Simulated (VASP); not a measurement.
Consider the following.

```xyz
2
Lattice="0.0000 2.8173 2.8173 2.8173 0.0000 2.8173 2.8173 2.8173 0.0000" Properties=species:S:1:pos:R:3 pbc="T T T"
Zn     0.0000     0.0000     0.0000
Se     1.4086     1.4086     1.4086
```

All values below come from PBEsol GGA, VASP's PBE PAW potentials (set 64) (plane waves; VASP). Numerical set-up: 530 eV cut-off, 7×7×7 Γ-centred mesh, Gaussian smearing of 0.050 eV, potentials Zn Se.

Give the elastic stiffness tensor with the ions relaxed (GPa, in the frame of the cell).

```csv
,xx,yy,zz,yz,xz,xy
xx,89.6,53.9,53.9,0.0,0.0,0.0
yy,53.9,89.6,53.9,0.0,0.0,0.0
zz,53.9,53.9,89.6,0.0,0.0,0.0
yz,0.0,0.0,0.0,39.5,0.0,0.0
xz,0.0,0.0,0.0,0.0,39.5,0.0
xy,0.0,0.0,0.0,0.0,0.0,39.5
```

Predict the Hill bulk modulus, Hill shear modulus, Young's modulus, Poisson's ratio.

```json
{
  "hill_bulk_modulus": "65.8 GPa",
  "hill_shear_modulus": "28.7 GPa",
  "Young's modulus": "75.2 GPa",
  "Poisson's ratio": "0.309"
}
```

Measured: C11 85.9 GPa (computed value off by +4.3 %), C12 50.6 GPa (computed value off by +6.5 %), C44 40.6 GPa (computed value off by -2.6 %), as given by Oses et al., (2018), arXiv:1811.08464. The calculation is for a static lattice, while the measured C11, C12, C44 hold thermal and zero-point effects, which are part of the difference.

The compound is ZnSe in the zinc blende structure. It was relaxed first.
